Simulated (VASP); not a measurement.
# MnAu (Pm-3m) in VASP: further runs, part 5 of 8

VASP 6.6.1. The steps go on from the part before.

### 57 Equation of state, LDA, collinear spin, ferromagnetic start, 17.00 Å³/atom

Input file INCAR:

```
SYSTEM = MnAu
PREC = Accurate ; ENCUT = 450
EDIFF = 0.01 ; ISMEAR = -1
SIGMA = 0.15 ; LREAL = .FALSE.
LASPH = .TRUE. ; NELM = 100
ALGO = Normal ; ISIF = 2
LWAVE = .FALSE. ; LCHARG = .FALSE.
ISPIN = 2 ; MAGMOM = 0 4
LORBIT = 11 ; LMAXMIX = 4
ADDGRID = .FALSE.
```

Input file KPOINTS:

```
Automatic mesh
0
G
  11 11 11
  0 0 0
```

Input file POSCAR:

```
MnAu
1.0
    3.2395201165      0.0000000000      0.0000000000
    0.0000000000      3.2395201165      0.0000000000
    0.0000000000      0.0000000000      3.2395201165
Au Mn
1 1
Direct
    0.0000000000      0.0000000000      0.0000000000
    0.5000000000      0.5000000000      0.5000000000
```

Potentials or basis: VASP PAW LDA potentials, release 64 (Au, Mn_pv).

The run is started by

```sh
$ cat potpaw_LDA.64/Au/POTCAR potpaw_LDA.64/Mn_pv/POTCAR > POTCAR
$ mpirun -np 1 vasp_std > vasp.out
```

Wall time 33 s (1 thread of Intel Xeon Platinum 8259CL at 2.50GHz (Skylake/Cascade Lake), shared host); peak memory 0.16 GiB.

These settings aren't checked as converged: the numbers below hold their error.

Results:

| Quantity | Value |
| --- | --- |
| Free energy | -13.7929 eV |
| Pressure | -5.8 GPa |
| Band gap on the k mesh | none (metal or under the smearing width) |
| Net moment | 4.04 μB per cell |
| Site moments | Au +0.07; Mn +3.77 μB |
| Valence electrons inside the program's atomic spheres | Au 9.69; Mn 11.41 |

### 58 Equation of state, LDA, collinear spin, ferromagnetic start, 16.01 Å³/atom

Changes to INCAR since step 57:

```diff
@@ -2,3 +2,3 @@
 PREC = Accurate ; ENCUT = 450
-EDIFF = 0.01 ; ISMEAR = -1
+EDIFF = 0.001 ; ISMEAR = -1
 SIGMA = 0.15 ; LREAL = .FALSE.
```

KPOINTS is that of step 57.

Input file POSCAR:

```
MnAu
1.0
    3.1753542579      0.0000000000      0.0000000000
    0.0000000000      3.1753542579      0.0000000000
    0.0000000000      0.0000000000      3.1753542579
Au Mn
1 1
Direct
    0.0000000000      0.0000000000      0.0000000000
    0.5000000000      0.5000000000      0.5000000000
```

The run is started by

```sh
$ cat potpaw_LDA.64/Au/POTCAR potpaw_LDA.64/Mn_pv/POTCAR > POTCAR
$ mpirun -np 1 vasp_std > vasp.out
```

Wall time 40 s (1 thread of Intel Xeon Platinum 8259CL at 2.50GHz (Skylake/Cascade Lake), shared host); peak memory 0.16 GiB.

The run converged, but some of its settings lie outside the range that counts as converged, so its numbers aren't taken as properties of the crystal.

Results:

| Property | Result |
| --- | --- |
| Free energy | -13.9337 eV |
| Pressure | -10.3 GPa |
| Band gap on the k mesh | none (metal or under the smearing width) |
| Net moment | 3.92 μB per cell |
| Site moments | Au +0.08; Mn +3.66 μB |
| Valence electrons inside the program's atomic spheres | Au 9.74; Mn 11.48 |

### 59 Equation of state, LDA, collinear spin, ferromagnetic start, 17.00 Å³/atom

INCAR is that of step 58.

KPOINTS is that of step 58.

Input file POSCAR:

```
MnAu
1.0
    3.2395201165      0.0000000000      0.0000000000
    0.0000000000      3.2395201165      0.0000000000
    0.0000000000      0.0000000000      3.2395201165
Au Mn
1 1
Direct
    0.0000000000      0.0000000000      0.0000000000
    0.5000000000      0.5000000000      0.5000000000
```

The run is started by

```sh
$ cat potpaw_LDA.64/Au/POTCAR potpaw_LDA.64/Mn_pv/POTCAR > POTCAR
$ mpirun -np 1 vasp_std > vasp.out
```

It took 36 s on 1 thread of Intel Xeon Platinum 8259CL at 2.50GHz (Skylake/Cascade Lake), shared host; peak memory 0.16 GiB.

The run converged, but some of its settings lie outside the range that counts as converged, so its numbers aren't taken as properties of the crystal.

Results:

| Item | Value |
| --- | --- |
| Free energy | -13.7916 eV |
| Pressure | -14.5 GPa |
| Band gap on the k mesh | none (metal or under the smearing width) |
| Net moment | 4.01 μB per cell |
| Site moments | Au +0.07; Mn +3.76 μB |
| Valence electrons inside the program's atomic spheres | Au 9.68; Mn 11.41 |

### 60 Equation of state, LDA, collinear spin, ferromagnetic start, 16.01 Å³/atom

Changes to INCAR since step 59:

```diff
@@ -2,3 +2,3 @@
 PREC = Accurate ; ENCUT = 450
-EDIFF = 0.001 ; ISMEAR = -1
+EDIFF = 1E-4 ; ISMEAR = -1
 SIGMA = 0.15 ; LREAL = .FALSE.
```

KPOINTS is that of step 59.

Input file POSCAR:

```
MnAu
1.0
    3.1753542579      0.0000000000      0.0000000000
    0.0000000000      3.1753542579      0.0000000000
    0.0000000000      0.0000000000      3.1753542579
Au Mn
1 1
Direct
    0.0000000000      0.0000000000      0.0000000000
    0.5000000000      0.5000000000      0.5000000000
```

Potentials or basis: VASP PAW LDA potentials, release 64 (Au, Mn_pv).

The run is started by

```sh
$ cat potpaw_LDA.64/Au/POTCAR potpaw_LDA.64/Mn_pv/POTCAR > POTCAR
$ mpirun -np 1 vasp_std > vasp.out
```

It took 43 s on 1 thread of Intel Xeon Platinum 8259CL at 2.50GHz (Skylake/Cascade Lake), shared host; peak memory 0.16 GiB.

These settings aren't checked as converged: the numbers below hold their error.

Results:

| Property | Result |
| --- | --- |
| Free energy | -13.9336 eV |
| Pressure | -8.8 GPa |
| Band gap on the k mesh | none (metal or under the smearing width) |
| Net moment | 3.90 μB per cell |
| Site moments | Au +0.08; Mn +3.65 μB |
| Valence electrons inside the program's atomic spheres | Au 9.74; Mn 11.48 |

### 61 Equation of state, LDA, collinear spin, ferromagnetic start, 17.00 Å³/atom

INCAR is that of step 60.

KPOINTS is that of step 60.

Input file POSCAR:

```
MnAu
1.0
    3.2395201165      0.0000000000      0.0000000000
    0.0000000000      3.2395201165      0.0000000000
    0.0000000000      0.0000000000      3.2395201165
Au Mn
1 1
Direct
    0.0000000000      0.0000000000      0.0000000000
    0.5000000000      0.5000000000      0.5000000000
```

The run is started by

```sh
$ cat potpaw_LDA.64/Au/POTCAR potpaw_LDA.64/Mn_pv/POTCAR > POTCAR
$ mpirun -np 1 vasp_std > vasp.out
```

It took 36 s on 1 thread of Intel Xeon Platinum 8259CL at 2.50GHz (Skylake/Cascade Lake), shared host; peak memory 0.16 GiB.

The run converged, but some of its settings lie outside the range that counts as converged, so its numbers aren't taken as properties of the crystal.

Results:

```yaml
Free_energy: -13.7916 eV
Pressure: -14.4 GPa
Band_gap_on_the_k_mesh: none (metal or under the smearing width)
Net_moment: 4.01 μB per cell
Site_moments: Au +0.07; Mn +3.76 μB
Valence_electrons_inside_the_program's_atomic_spheres: Au 9.68; Mn 11.41
```

### 62 Equation of state, LDA, collinear spin, ferromagnetic start, 16.01 Å³/atom

Changes to INCAR since step 61:

```diff
@@ -2,3 +2,3 @@
 PREC = Accurate ; ENCUT = 450
-EDIFF = 1E-4 ; ISMEAR = -1
+EDIFF = 1E-5 ; ISMEAR = -1
 SIGMA = 0.15 ; LREAL = .FALSE.
```

KPOINTS is that of step 61.

Input file POSCAR:

```
MnAu
1.0
    3.1753542579      0.0000000000      0.0000000000
    0.0000000000      3.1753542579      0.0000000000
    0.0000000000      0.0000000000      3.1753542579
Au Mn
1 1
Direct
    0.0000000000      0.0000000000      0.0000000000
    0.5000000000      0.5000000000      0.5000000000
```

The run is started by

```sh
$ cat potpaw_LDA.64/Au/POTCAR potpaw_LDA.64/Mn_pv/POTCAR > POTCAR
$ mpirun -np 1 vasp_std > vasp.out
```

Wall time 50 s (1 thread of Intel Xeon Platinum 8259CL at 2.50GHz (Skylake/Cascade Lake), shared host); peak memory 0.16 GiB.

These settings aren't checked as converged: the numbers below hold their error.

Results:

* Free energy: -13.9336 eV
* Pressure: -8.8 GPa
* Band gap on the k mesh: none (metal or under the smearing width)
* Net moment: 3.90 μB per cell
* Site moments: Au +0.08; Mn +3.65 μB
* Valence electrons inside the program's atomic spheres: Au 9.74; Mn 11.48

### 63 Equation of state, LDA, collinear spin, ferromagnetic start, 17.00 Å³/atom

INCAR is that of step 62.

KPOINTS is that of step 62.

Input file POSCAR:

```
MnAu
1.0
    3.2395201165      0.0000000000      0.0000000000
    0.0000000000      3.2395201165      0.0000000000
    0.0000000000      0.0000000000      3.2395201165
Au Mn
1 1
Direct
    0.0000000000      0.0000000000      0.0000000000
    0.5000000000      0.5000000000      0.5000000000
```

Potentials or basis: VASP PAW LDA potentials, release 64 (Au, Mn_pv).

The run is started by

```sh
$ cat potpaw_LDA.64/Au/POTCAR potpaw_LDA.64/Mn_pv/POTCAR > POTCAR
$ mpirun -np 1 vasp_std > vasp.out
```

Wall time 32 s (1 thread of Intel Xeon Platinum 8259CL at 2.50GHz (Skylake/Cascade Lake), shared host); peak memory 0.16 GiB.

These settings aren't checked as converged: the numbers below hold their error.

Results:

```yaml
Free_energy: -13.7916 eV
Pressure: -14.6 GPa
Band_gap_on_the_k_mesh: none (metal or under the smearing width)
Net_moment: 4.01 μB per cell
Site_moments: Au +0.07; Mn +3.76 μB
Valence_electrons_inside_the_program's_atomic_spheres: Au 9.68; Mn 11.41
```

### 64 Equation of state, LDA, collinear spin, ferromagnetic start, 16.01 Å³/atom

Input file INCAR:

```
SYSTEM = MnAu
PREC = Accurate ; ENCUT = 450
EDIFF = 1E-6 ; ISMEAR = -1
SIGMA = 0.15 ; LREAL = .FALSE.
LASPH = .TRUE. ; NELM = 100
ALGO = Normal ; ISIF = 2
LWAVE = .FALSE. ; LCHARG = .FALSE.
ISPIN = 2 ; MAGMOM = 0 4
LORBIT = 11 ; LMAXMIX = 4
ADDGRID = .TRUE.
```

KPOINTS is that of step 63.

Input file POSCAR:

```
MnAu
1.0
    3.1753542579      0.0000000000      0.0000000000
    0.0000000000      3.1753542579      0.0000000000
    0.0000000000      0.0000000000      3.1753542579
Au Mn
1 1
Direct
    0.0000000000      0.0000000000      0.0000000000
    0.5000000000      0.5000000000      0.5000000000
```

The run is started by

```sh
$ cat potpaw_LDA.64/Au/POTCAR potpaw_LDA.64/Mn_pv/POTCAR > POTCAR
$ mpirun -np 1 vasp_std > vasp.out
```

Wall time 57 s (1 thread of Intel Xeon Platinum 8259CL at 2.50GHz (Skylake/Cascade Lake), shared host); peak memory 0.23 GiB.

The run converged, but some of its settings lie outside the range that counts as converged, so its numbers aren't taken as properties of the crystal.

What came out:

* Free energy: -13.9336 eV
* Pressure: -8.9 GPa
* Band gap on the k mesh: none (metal or under the smearing width)
* Net moment: 3.90 μB per cell
* Site moments: Au +0.08; Mn +3.65 μB
* Valence electrons inside the program's atomic spheres: Au 9.74; Mn 11.48

### 65 Equation of state, LDA, collinear spin, ferromagnetic start, 17.00 Å³/atom

INCAR is that of step 64.

KPOINTS is that of step 64.

Input file POSCAR:

```
MnAu
1.0
    3.2395201165      0.0000000000      0.0000000000
    0.0000000000      3.2395201165      0.0000000000
    0.0000000000      0.0000000000      3.2395201165
Au Mn
1 1
Direct
    0.0000000000      0.0000000000      0.0000000000
    0.5000000000      0.5000000000      0.5000000000
```

The run is started by

```sh
$ cat potpaw_LDA.64/Au/POTCAR potpaw_LDA.64/Mn_pv/POTCAR > POTCAR
$ mpirun -np 1 vasp_std > vasp.out
```

Run time: 55 s. Hardware: 1 thread of Intel Xeon Platinum 8259CL at 2.50GHz (Skylake/Cascade Lake), shared host; peak memory 0.23 GiB.

These settings aren't checked as converged: the numbers below hold their error.

What came out:

- Free energy: -13.7916 eV
- Pressure: -14.4 GPa
- Band gap on the k mesh: none (metal or under the smearing width)
- Net moment: 4.01 μB per cell
- Site moments: Au +0.07; Mn +3.76 μB
- Valence electrons inside the program's atomic spheres: Au 9.68; Mn 11.41

### 66 Equation of state, LDA, collinear spin, ferromagnetic start, 16.01 Å³/atom

Input file INCAR:

```
SYSTEM = MnAu
PREC = Accurate ; ENCUT = 450
EDIFF = 1E-6 ; ISMEAR = -1
SIGMA = 0.15 ; LREAL = .FALSE.
LASPH = .FALSE. ; NELM = 100
ALGO = Normal ; ISIF = 2
LWAVE = .FALSE. ; LCHARG = .FALSE.
ISPIN = 2 ; MAGMOM = 0 4
LORBIT = 11 ; LMAXMIX = 4
ADDGRID = .FALSE.
```

KPOINTS is that of step 65.

Input file POSCAR:

```
MnAu
1.0
    3.1753542579      0.0000000000      0.0000000000
    0.0000000000      3.1753542579      0.0000000000
    0.0000000000      0.0000000000      3.1753542579
Au Mn
1 1
Direct
    0.0000000000      0.0000000000      0.0000000000
    0.5000000000      0.5000000000      0.5000000000
```

Potentials or basis: VASP PAW LDA potentials, release 64 (Au, Mn_pv).

The run is started by

```sh
$ cat potpaw_LDA.64/Au/POTCAR potpaw_LDA.64/Mn_pv/POTCAR > POTCAR
$ mpirun -np 1 vasp_std > vasp.out
```

Run time: 46 s. Hardware: 1 thread of Intel Xeon Platinum 8259CL at 2.50GHz (Skylake/Cascade Lake), shared host; peak memory 0.17 GiB.

These settings aren't checked as converged: the numbers below hold their error.

What came out:

```
Free energy                                           : -13.9336 eV
Pressure                                              : -8.9 GPa
Band gap on the k mesh                                : none (metal or under the smearing width)
Net moment                                            : 3.90 μB per cell
Site moments                                          : Au +0.08; Mn +3.65 μB
Valence electrons inside the program's atomic spheres : Au 9.74; Mn 11.48
```

### 67 Equation of state, LDA, collinear spin, ferromagnetic start, 17.00 Å³/atom

INCAR is that of step 66.

KPOINTS is that of step 66.

Input file POSCAR:

```
MnAu
1.0
    3.2395201165      0.0000000000      0.0000000000
    0.0000000000      3.2395201165      0.0000000000
    0.0000000000      0.0000000000      3.2395201165
Au Mn
1 1
Direct
    0.0000000000      0.0000000000      0.0000000000
    0.5000000000      0.5000000000      0.5000000000
```

The run is started by

```sh
$ cat potpaw_LDA.64/Au/POTCAR potpaw_LDA.64/Mn_pv/POTCAR > POTCAR
$ mpirun -np 1 vasp_std > vasp.out
```

It took 30 s on 1 thread of Intel Xeon Platinum 8259CL at 2.50GHz (Skylake/Cascade Lake), shared host; peak memory 0.17 GiB.

The run converged, but some of its settings lie outside the range that counts as converged, so its numbers aren't taken as properties of the crystal.

Results:

```yaml
Free_energy: -13.7916 eV
Pressure: -14.4 GPa
Band_gap_on_the_k_mesh: none (metal or under the smearing width)
Net_moment: 4.01 μB per cell
Site_moments: Au +0.07; Mn +3.76 μB
Valence_electrons_inside_the_program's_atomic_spheres: Au 9.68; Mn 11.41
```

### 68 Equation of state, LDA, collinear spin, ferromagnetic start, 16.01 Å³/atom

Input file INCAR:

```
SYSTEM = MnAu
PREC = Normal ; ENCUT = 450
EDIFF = 1E-4 ; ISMEAR = -1
SIGMA = 0.15 ; LREAL = Auto
LASPH = .TRUE. ; NELM = 100
ALGO = Normal ; ISIF = 2
LWAVE = .FALSE. ; LCHARG = .FALSE.
ISPIN = 2 ; MAGMOM = 0 4
LORBIT = 11 ; LMAXMIX = 4
ADDGRID = .FALSE.
```

KPOINTS is that of step 67.

Input file POSCAR:

```
MnAu
1.0
    3.1753542579      0.0000000000      0.0000000000
    0.0000000000      3.1753542579      0.0000000000
    0.0000000000      0.0000000000      3.1753542579
Au Mn
1 1
Direct
    0.0000000000      0.0000000000      0.0000000000
    0.5000000000      0.5000000000      0.5000000000
```

The run is started by

```sh
$ cat potpaw_LDA.64/Au/POTCAR potpaw_LDA.64/Mn_pv/POTCAR > POTCAR
$ mpirun -np 1 vasp_std > vasp.out
```

It took 21 s on 1 thread of Intel Xeon Platinum 8259CL at 2.50GHz (Skylake/Cascade Lake), shared host; peak memory 0.14 GiB.

The run converged, but some of its settings lie outside the range that counts as converged, so its numbers aren't taken as properties of the crystal.

Results:

```
Free energy                                           : -13.9345 eV
Pressure                                              : -8.9 GPa
Band gap on the k mesh                                : none (metal or under the smearing width)
Net moment                                            : 3.90 μB per cell
Site moments                                          : Au +0.08; Mn +3.65 μB
Valence electrons inside the program's atomic spheres : Au 9.74; Mn 11.48
```

### 69 Equation of state, LDA, collinear spin, ferromagnetic start, 17.00 Å³/atom

INCAR is that of step 68.

KPOINTS is that of step 68.

Input file POSCAR:

```
MnAu
1.0
    3.2395201165      0.0000000000      0.0000000000
    0.0000000000      3.2395201165      0.0000000000
    0.0000000000      0.0000000000      3.2395201165
Au Mn
1 1
Direct
    0.0000000000      0.0000000000      0.0000000000
    0.5000000000      0.5000000000      0.5000000000
```

Potentials or basis: VASP PAW LDA potentials, release 64 (Au, Mn_pv).

The run is started by

```sh
$ cat potpaw_LDA.64/Au/POTCAR potpaw_LDA.64/Mn_pv/POTCAR > POTCAR
$ mpirun -np 1 vasp_std > vasp.out
```

It took 46 s on 1 thread of Intel Xeon Platinum 8259CL at 2.50GHz (Skylake/Cascade Lake), shared host; peak memory 0.14 GiB.

The run converged, but some of its settings lie outside the range that counts as converged, so its numbers aren't taken as properties of the crystal.

What came out:

| Item | Value |
| --- | --- |
| Free energy | -13.7919 eV |
| Pressure | -14.4 GPa |
| Band gap on the k mesh | none (metal or under the smearing width) |
| Net moment | 4.01 μB per cell |
| Site moments | Au +0.07; Mn +3.76 μB |
| Valence electrons inside the program's atomic spheres | Au 9.68; Mn 11.41 |

### 70 Equation of state, LDA, collinear spin, ferromagnetic start, 16.01 Å³/atom

Input file INCAR:

```
SYSTEM = MnAu
PREC = Accurate ; ENCUT = 350
EDIFF = 1E-6 ; ISMEAR = -1
SIGMA = 0.15 ; LREAL = .FALSE.
LASPH = .TRUE. ; NELM = 100
ALGO = Normal ; ISIF = 2
LWAVE = .FALSE. ; LCHARG = .FALSE.
ISPIN = 2 ; MAGMOM = 0 4
LORBIT = 11 ; LMAXMIX = 4
ADDGRID = .FALSE.
```

Input file KPOINTS:

```
Automatic mesh
0
G
  13 13 13
  0 0 0
```

Input file POSCAR:

```
MnAu
1.0
    3.1753542579      0.0000000000      0.0000000000
    0.0000000000      3.1753542579      0.0000000000
    0.0000000000      0.0000000000      3.1753542579
Au Mn
1 1
Direct
    0.0000000000      0.0000000000      0.0000000000
    0.5000000000      0.5000000000      0.5000000000
```

The run is started by

```sh
$ cat potpaw_LDA.64/Au/POTCAR potpaw_LDA.64/Mn_pv/POTCAR > POTCAR
$ mpirun -np 1 vasp_std > vasp.out
```

Run time: 49 s. Hardware: 1 thread of Intel Xeon Platinum 8259CL at 2.50GHz (Skylake/Cascade Lake), shared host; peak memory 0.16 GiB.

These settings aren't checked as converged: the numbers below hold their error.

What came out:

* Free energy: -13.9383 eV
* Pressure: -9.3 GPa
* Band gap on the k mesh: none (metal or under the smearing width)
* Net moment: 3.90 μB per cell
* Site moments: Au +0.09; Mn +3.65 μB
* Valence electrons inside the program's atomic spheres: Au 9.74; Mn 11.47

### 71 Equation of state, LDA, collinear spin, ferromagnetic start, 17.00 Å³/atom

INCAR is that of step 70.

KPOINTS is that of step 70.

Input file POSCAR:

```
MnAu
1.0
    3.2395201165      0.0000000000      0.0000000000
    0.0000000000      3.2395201165      0.0000000000
    0.0000000000      0.0000000000      3.2395201165
Au Mn
1 1
Direct
    0.0000000000      0.0000000000      0.0000000000
    0.5000000000      0.5000000000      0.5000000000
```

The run is started by

```sh
$ cat potpaw_LDA.64/Au/POTCAR potpaw_LDA.64/Mn_pv/POTCAR > POTCAR
$ mpirun -np 1 vasp_std > vasp.out
```

Run time: 41 s. Hardware: 1 thread of Intel Xeon Platinum 8259CL at 2.50GHz (Skylake/Cascade Lake), shared host; peak memory 0.16 GiB.

These settings aren't checked as converged: the numbers below hold their error.

What came out:

* Free energy: -13.7967 eV
* Pressure: -14.7 GPa
* Band gap on the k mesh: none (metal or under the smearing width)
* Net moment: 4.02 μB per cell
* Site moments: Au +0.07; Mn +3.76 μB
* Valence electrons inside the program's atomic spheres: Au 9.68; Mn 11.41

### 72 Equation of state, LDA, collinear spin, ferromagnetic start, 16.01 Å³/atom

Changes to INCAR since step 71:

```diff
@@ -1,3 +1,3 @@
 SYSTEM = MnAu
-PREC = Accurate ; ENCUT = 350
+PREC = Accurate ; ENCUT = 550
 EDIFF = 1E-6 ; ISMEAR = -1
```

Input file KPOINTS:

```
Automatic mesh
0
G
  11 11 11
  0 0 0
```

Input file POSCAR:

```
MnAu
1.0
    3.1753542579      0.0000000000      0.0000000000
    0.0000000000      3.1753542579      0.0000000000
    0.0000000000      0.0000000000      3.1753542579
Au Mn
1 1
Direct
    0.0000000000      0.0000000000      0.0000000000
    0.5000000000      0.5000000000      0.5000000000
```

Potentials or basis: VASP PAW LDA potentials, release 64 (Au, Mn_pv).

The run is started by

```sh
$ cat potpaw_LDA.64/Au/POTCAR potpaw_LDA.64/Mn_pv/POTCAR > POTCAR
$ mpirun -np 1 vasp_std > vasp.out
```

It took 56 s on 1 thread of Intel Xeon Platinum 8259CL at 2.50GHz (Skylake/Cascade Lake), shared host; peak memory 0.18 GiB.

The run converged, but some of its settings lie outside the range that counts as converged, so its numbers aren't taken as properties of the crystal.

What came out:

| Item | Value |
| --- | --- |
| Free energy | -13.9340 eV |
| Pressure | -8.6 GPa |
| Band gap on the k mesh | none (metal or under the smearing width) |
| Net moment | 3.90 μB per cell |
| Site moments | Au +0.08; Mn +3.65 μB |
| Valence electrons inside the program's atomic spheres | Au 9.75; Mn 11.48 |

### 73 Equation of state, LDA, collinear spin, ferromagnetic start, 17.00 Å³/atom

INCAR is that of step 72.

KPOINTS is that of step 72.

Input file POSCAR:

```
MnAu
1.0
    3.2395201165      0.0000000000      0.0000000000
    0.0000000000      3.2395201165      0.0000000000
    0.0000000000      0.0000000000      3.2395201165
Au Mn
1 1
Direct
    0.0000000000      0.0000000000      0.0000000000
    0.5000000000      0.5000000000      0.5000000000
```

The run is started by

```sh
$ cat potpaw_LDA.64/Au/POTCAR potpaw_LDA.64/Mn_pv/POTCAR > POTCAR
$ mpirun -np 1 vasp_std > vasp.out
```

It took 1.7 min on 1 thread of Intel Xeon Platinum 8259CL at 2.50GHz (Skylake/Cascade Lake), shared host; peak memory 0.19 GiB.

These settings aren't checked as converged: the numbers below hold their error.

Results:

* Free energy: -13.7919 eV
* Pressure: -14.2 GPa
* Band gap on the k mesh: none (metal or under the smearing width)
* Net moment: 4.01 μB per cell
* Site moments: Au +0.07; Mn +3.76 μB
* Valence electrons inside the program's atomic spheres: Au 9.69; Mn 11.41

(Part 5 of 8 ends here.)
